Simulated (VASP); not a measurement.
# B2W (P6/mmm) in VASP: a series of runs

B2W is run at these levels: r2SCAN; tasks: single point.

All numbers are computed with VASP 6.6.1; they aren't measurements. Logs are shortened: lines on timing, memory, paths and dates and some standing lists are left out, and cuts for length are marked.

## (1) The cell of the first run

Symmetry: P6/mmm, No. 191, hexagonal system. The conventional cell has a = 3.020 Å, b = 3.020 Å, c = 3.050 Å, α = 90.00°, β = 90.00°, γ = 120.00°. B (site symmetry -6m2) has 3 B at 1.74 Å within 2.3 Å. Within 3.1 Å of W (site symmetry 6/mmm) lie 12 B at 2.32 Å and 8 W at 3.02 to 3.05 Å.

## (2) Single point, r2SCAN

Input file POSCAR:

```
B2W
1.0
    3.0200014205      0.0000000000      0.0000000000
   -1.5100007103      2.6153979496      0.0000000000
    0.0000000000      0.0000000000      3.0500000000
B W
2 1
Direct
    0.3333333333      0.6666666667      0.5000000000
    0.6666666667      0.3333333333      0.5000000000
    0.0000000000      0.0000000000      0.0000000000
```

Input file INCAR.step1:

```
SYSTEM = B2W
ALGO = Normal
EDIFF = 1E-4
ENCUT = 520
GGA = PE
ISMEAR = 0
LASPH = .TRUE.
LCHARG = .FALSE.
LREAL = .FALSE.
LWAVE = .TRUE.
NBANDS = 17
NELM = 60
PREC = Accurate
SIGMA = 0.1
```

Input file INCAR.step2:

```
SYSTEM = B2W
ALGO = Normal
EDIFF = 1E-6
ENCUT = 520
ISIF = 2
ISMEAR = 0
ISTART = 1
LASPH = .TRUE.
LCHARG = .FALSE.
LMIXTAU = .TRUE.
LREAL = .FALSE.
LWAVE = .FALSE.
METAGGA = R2SCAN
NBANDS = 17
NELM = 60
PREC = Accurate
SIGMA = 0.1
```

Input file KPOINTS:

```
k-points
0
G
  9 9 6
  0 0 0
```

Potentials or basis: VASP PAW PBE potentials, release 64 (B, W_sv).

On the command line:

```sh
$ cat potpaw_PBE.64/B/POTCAR potpaw_PBE.64/W_sv/POTCAR > POTCAR
$ cp INCAR.step1 INCAR
$ mpirun -np 1 vasp_std > vasp.out
$ cp INCAR.step2 INCAR
$ mpirun -np 1 vasp_std > vasp.out
```

OUTCAR:

```text
SYSTEM = B2W
   EDIFF = 1E-6
   ENCUT = 520
   ISIF = 2
   ISMEAR = 0
   ISTART = 1
   LASPH = .TRUE.
   LREAL = .FALSE.
   METAGGA = R2SCAN
   NELM = 60
   PREC = Accurate

 ion  position               nearest neighbor table
   1  0.333  0.667  0.500-   2 1.74   2 1.74   2 1.74   3 2.32   3 2.32   3 2.32   3 2.32   3 2.32
                             3 2.32
   2  0.667  0.333  0.500-   1 1.74   1 1.74   1 1.74   3 2.32   3 2.32   3 2.32   3 2.32   3 2.32
                             3 2.32
   3  0.000  0.000  0.000-   1 2.32   2 2.32   1 2.32   2 2.32   2 2.32   2 2.32   1 2.32   1 2.32
                             2 2.32   2 2.32   1 2.32   1 2.32

  LATTYP: Found a hexagonal cell.
 ALAT       =     3.0200014205
 C/A-ratio  =     1.0099332998

  Lattice vectors:

 A1 = (   3.0200014205,   0.0000000000,   0.0000000000)
 A2 = (  -1.5100007103,   2.6153979496,   0.0000000000)
 A3 = (   0.0000000000,   0.0000000000,   3.0500000000)

Analysis of symmetry for initial positions (statically):
=====================================================================
 Subroutine PRICEL returns:
 Original cell was already a primitive cell.

 Routine SETGRP: Setting up the symmetry group for a
 hexagonal supercell.

 Subroutine GETGRP returns: Found 24 space group operations
 (whereof 24 operations were pure point group operations)
 out of a pool of 24 trial point group operations.

The static configuration has the point symmetry D_6h.

Analysis of symmetry for dynamics (positions and initial velocities):
=====================================================================
 Subroutine PRICEL returns:
 Original cell was already a primitive cell.

 Routine SETGRP: Setting up the symmetry group for a
 hexagonal supercell.

 Subroutine GETGRP returns: Found 24 space group operations
 (whereof 24 operations were pure point group operations)
 out of a pool of 24 trial point group operations.

The dynamic configuration has the point symmetry D_6h.

 Subroutine INISYM returns: Found 24 space group operations
 (whereof 24 operations are pure point group operations),
 and found     1 'primitive' translations

----------------------------------------------------------------------------------------

                                     Primitive cell

[... 84 lines left out ...]
   ISTART =      1    job   : 0-new  1-cont  2-samecut
   ICHARG =      0    charge: 1-file 2-atom 10-const
   ISPIN  =      1    spin polarized calculation?
   LNONCOLLINEAR =      F non collinear calculations
   LSORBIT =      F    spin-orbit coupling
   LASPH  =      T    aspherical Exc in radial PAW
   ENCUT  =  520.0 eV  38.22 Ry    6.18 a.u.   5.62  5.62  5.67*2*pi/ulx,y,z
   NELM   =     60;   NELMIN=  2; NELMDL=  0     # of ELM steps
   EDIFF  = 0.1E-05   stopping-criterion for ELM
   LREAL  =      F    real-space projection
   EDIFFG = 0.1E-04   stopping-criterion for IOM
   NSW    =      0    number of steps for IOM
   IBRION =     -1    ionic relax: 0-MD 1-quasi-New 2-CG
   NFREE  =      0    steps in history (QN), initial steepest desc. (CG)
   ISIF   =      2    stress and relaxation
   ISYM   =      2    0-nonsym 1-usesym 2-fastsym
   POTIM  = 0.5000    time-step for ionic-motion
   TEBEG  =    0.0;   TEEND  =   0.0 temperature during run
   PSTRESS=    0.0 pullay stress
   NELECT =      20.0000    total number of electrons
   NUPDOWN=      -1.0000    fix difference up-down
   EMIN   =  10.00;   EMAX   =-10.00  energy-range for DOS
   EFERMI =   0.00;   METHOD = LEGACY
   ISMEAR =     0;   SIGMA  =   0.10  broadening in eV -4-tet -1-fermi 0-gaus
   EFERMI_NEDOS =   21; number of points for ismear=-14 and -15
   IALGO  =     38    algorithm
   IMIX   =      4    mixing-type and parameters
     AMIX     =   0.40;   BMIX     =  1.00
     AMIX_MAG =   1.60;   BMIX_MAG =  1.00
  volume/ion in A,a.u.               =       8.03        54.19
  Fermi-wavevector in a.u.,A,eV,Ry     =   1.538638  2.907605 32.210544  2.367408
  Thomas-Fermi vector in A             =   2.644979
   LORBIT       =      0    0 simple, 1 ext, 2 COOP (PROOUT), +10 PAW based schemes
   METAGGA = R2SCAN    functional components
   LHFCALC =     F    Hartree Fock is set to
   AEXX    =    0.0000 exact exchange contribution
   IVDW    =     0    specifies the selected vdW correction
   LEPSILON=     F    determine dielectric tensor
   LRPA    =     F    only Hartree local field effects (RPA)
 non-spin polarized calculation
 Gauss-broadening in eV      SIGMA  =   0.10
  energy-cutoff  :      520.00
  volume of cell :       24.09
 maximum number of plane-waves:       672
 NGX is ok and might be reduce to    24
   NGX = 11   NGY = 11   NGZ = 11

 number of electron      19.9999997 magnetization

 Free energy of the ion-electron system (eV)
  ---------------------------------------------------
  ext. energy  EPLUGINS =         0.00000000
  ---------------------------------------------------
  free energy    TOTEN  =       -65.85739728 eV

  energy without entropy =      -65.85161722  energy(sigma->0) =      -65.85450725

 E-fermi :  13.6821     XC(G=0): -15.3232

 val. band max:       13.6510859195   @ k =   0.3333   0.1111   0.0000
 cond. band min:      13.7554010109   @ k =   0.4444  -0.0000   0.3333
 fundamental gap:      0.1043150913
 Fermi energy:        13.6821126793

 k-point     1 :       0.0000    0.0000    0.0000
  band No.  band energies     occupation
      1     -63.4748      2.00000
      2     -27.2039      2.00000
      3     -26.8959      2.00000
      4     -26.8959      2.00000
      5      -4.1703      2.00000
      6       7.0711      2.00000
[... 457 lines left out ...]
      4     -27.1953      2.00000
      5       1.8532      2.00000
      6       1.8532      2.00000
[... 9 lines left out ...]
     16      25.1251      0.00000
     17      25.1251      0.00000

 [... further k-points ...]
[... 5 lines left out ...]
  --------------------------------------------------------------------------------------
  -------------------------------------------------------------------------------------
  Total        4.3617367      4.3617367      6.5928523     -0.0000000      0.0000000      0.0000000
  in kB      290.0849965    290.0849965    438.4692695     -0.0000000      0.0000000      0.0000000
  external PRESSURE =     339.5464208 kB  Pullay stress =       0.0000000 kB

 VOLUME and BASIS-vectors are now :
 -----------------------------------------------------------------------------
  energy-cutoff  :      520.00
  volume of cell :       24.09
      direct lattice vectors                 reciprocal lattice vectors
     3.020001420  0.000000000  0.000000000     0.331125672  0.191175496  0.000000000
    -1.510000710  2.615397950  0.000000000     0.000000000  0.382350992  0.000000000
     0.000000000  0.000000000  3.050000000     0.000000000  0.000000000  0.327868852

 POSITION                                       TOTAL-FORCE (eV/Angst)
 -----------------------------------------------------------------------------------
     -0.00000      1.74360      1.52500         0.000000      0.000000     -0.000000
      1.51000      0.87180      1.52500        -0.000000      0.000000      0.000000
      0.00000      0.00000      0.00000        -0.000000      0.000000      0.000000
 -----------------------------------------------------------------------------------
    total drift:                               -0.000000      0.000000      0.000000

  FREE ENERGIE OF THE ION-ELECTRON SYSTEM (eV)
  ---------------------------------------------------
  free  energy   TOTEN  =       -65.8573972793 eV

  energy  without entropy=      -65.8516172248  energy(sigma->0) =      -65.85450725
```

Wall time 27 s (1 thread of Intel Xeon 6975P-C (Granite Rapids), shared host); peak memory 0.15 GiB.

What came out:

| Item | Value |
| --- | --- |
| Free energy | -65.8574 eV |
| Pressure | 34.0 GPa |
| Band gap on the k mesh | zero (band 10 reaches 15.90 eV, above the bottom of band 11 at 10.87 eV) |

Stress tensor (GPa, compression positive):
```
29.01  0.00  0.00
 0.00 29.01  0.00
 0.00  0.00 43.85
```

Levels at points of the mesh, in eV from the Fermi level:
```tsv
k point	band 6	band 7	band 8	band 9	band 10	band 11	band 12	band 13	band 14	band 15
(0.00, 0.00, 0.00)	-6.61	-6.61	-6.47	-4.03	0.37	0.37	3.55	3.55	3.61	3.61
(0.00, 0.00, 0.50)	-12.12	-3.94	-3.94	-3.14	-3.14	-2.81	-2.81	0.88	3.52	8.11
```

Caveat: the PAW data sets were made with another functional, which shifts forces and pressure a little; spin-orbit coupling is left out, which moves the levels of the heavy elements.

## (3) Single point, r2SCAN

POSCAR is that of step 2.

Input file INCAR.step1:

```
PREC     = Accurate       # precision mode
ENCUT    = 520            # plane-wave cutoff, eV
ISMEAR   = 0              # smearing method
SIGMA    = 0.1            # smearing width, eV
LREAL    = F              # projectors in reciprocal space
LASPH    = T              # aspherical terms in the spheres
NELM     = 80             # most SCF steps
NBANDS   = 17             # bands
GGA      = PE             # functional
ALGO     = Normal         # electronic algorithm
EDIFF    = 1E-4           # SCF threshold, eV
LWAVE    = T              # write WAVECAR
LCHARG   = F              # write CHGCAR
```

Input file INCAR.step2:

```
PREC     = Accurate       # precision mode
ENCUT    = 520            # plane-wave cutoff, eV
EDIFF    = 1E-7           # SCF threshold, eV
ISMEAR   = 0              # smearing method
SIGMA    = 0.1            # smearing width, eV
LREAL    = F              # projectors in reciprocal space
LASPH    = T              # aspherical terms in the spheres
NELM     = 80             # most SCF steps
ALGO     = Normal         # electronic algorithm
ISIF     = 2              # what is computed and relaxed
LWAVE    = F              # write WAVECAR
LCHARG   = T              # write CHGCAR
METAGGA  = R2SCAN         # meta-GGA
LMIXTAU  = T            
LELF     = T              # ELF
LVHAR    = T            
NBANDS   = 17             # bands
ISTART   = 1
```

Input file KPOINTS:

```
Automatic mesh
0
Gamma
  9 9 8
```

Potentials or basis: VASP PAW PBE potentials, release 64 (B, W_sv).

On the command line:

```sh
$ cat potpaw_PBE.64/B/POTCAR potpaw_PBE.64/W_sv/POTCAR > POTCAR
$ cp INCAR.step1 INCAR
$ mpirun -np 1 vasp_std > vasp.out
$ cp INCAR.step2 INCAR
$ mpirun -np 1 vasp_std > vasp.out
```

It took 34 s on 1 thread of Intel Xeon 6975P-C (Granite Rapids), shared host; peak memory 0.16 GiB.

Results (log left out):

```yaml
Free_energy: -65.8521 eV
Pressure: 34.1 GPa
Band_gap_on_the_k_mesh: zero (band 10 reaches 15.90 eV, above the bottom of band 11 at 10.86 eV)
```

Stress tensor (GPa, compression positive):
```
30.23  0.00  0.00
 0.00 30.23  0.00
 0.00  0.00 41.69
```

Levels at points of the mesh, in eV from the Fermi level:
| k point | band 8 | band 9 | band 10 | band 11 | band 12 | band 13 |
| --- | --- | --- | --- | --- | --- | --- |
| (0.00, 0.00, 0.00) | -6.50 | -4.05 | 0.34 | 0.34 | 3.53 | 3.53 |
| (0.00, 0.00, 0.50) | -3.97 | -3.15 | -3.15 | -2.85 | -2.85 | 0.85 |

Caveat: the PAW data sets were made with another functional, which shifts forces and pressure a little; spin-orbit coupling is left out, which moves the levels of the heavy elements.

## (4) Single point, r2SCAN

POSCAR is that of step 3.

Input file INCAR.step1:

```
PREC = Accurate
ENCUT = 520
ISMEAR = 0
SIGMA = 0.1
LREAL = False
LASPH = True
NELM = 60
NBANDS = 17
ISYM = 0
GGA = PE
ALGO = Normal
EDIFF = 1E-4
LWAVE = True
LCHARG = False
```

Input file INCAR.step2:

```
PREC = Accurate
ENCUT = 520
EDIFF = 1E-7
ISMEAR = 0
SIGMA = 0.1
LREAL = False
LASPH = True
NELM = 60
ALGO = Normal
ISIF = 2
LWAVE = False
LCHARG = False
METAGGA = R2SCAN
LMIXTAU = True
NBANDS = 17
ISYM = 0
ISTART = 1
```

Input file KPOINTS:

```
Automatic mesh
0
Gamma
  6 6 4
  0.5 0.5 0.5
```

On the command line:

```sh
$ cat potpaw_PBE.64/B/POTCAR potpaw_PBE.64/W_sv/POTCAR > POTCAR
$ cp INCAR.step1 INCAR
$ mpirun -np 1 vasp_std > vasp.out
$ cp INCAR.step2 INCAR
$ mpirun -np 1 vasp_std > vasp.out
```

It took 82 s on 1 thread of Intel Xeon 6975P-C (Granite Rapids), shared host; peak memory 0.21 GiB.

The run converged. Its results:

```yaml
Free_energy: -65.7907 eV
Pressure: 34.5 GPa
Band_gap_on_the_k_mesh: zero (band 10 reaches 15.10 eV, above the bottom of band 11 at 12.77 eV)
```

Stress tensor (GPa, compression positive):
```
28.89  0.00  0.00
 0.00 28.89  0.00
 0.00  0.00 45.74
```

Levels at points of the mesh, in eV from the Fermi level:
```tsv
k point	band 7	band 8	band 9	band 10	band 11	band 12	band 13	band 14
(0.08, 0.08, 0.12)	-7.22	-6.52	-4.45	-1.67	0.10	2.06	2.71	5.28
```

Caveat: the k points lie up to 0.52 Å⁻¹ apart; the PAW data sets were made with another functional, which shifts forces and pressure a little; spin-orbit coupling is left out, which moves the levels of the heavy elements.

## (5) Overview

```csv
k mesh,gap on the mesh (eV),pressure (GPa)
9 × 9 × 6,none,34.0
9 × 9 × 8,none,34.1
"6 × 6 × 4, shifted",none,34.5
```

Alike in all rows: task single point; level r2SCAN; potentials or basis VASP PAW PBE potentials, release 64 (B, W_sv); no spin polarisation; cell as given; cutoff (eV) 520; smearing gaussian 0.1 eV.

Caveats: some runs use coarse meshes; the PAW data sets were made with another functional, which shifts forces and pressure a little; spin-orbit coupling is left out, which moves the levels of the heavy elements.

Absolute energies hang on the potentials; compare differences alone.
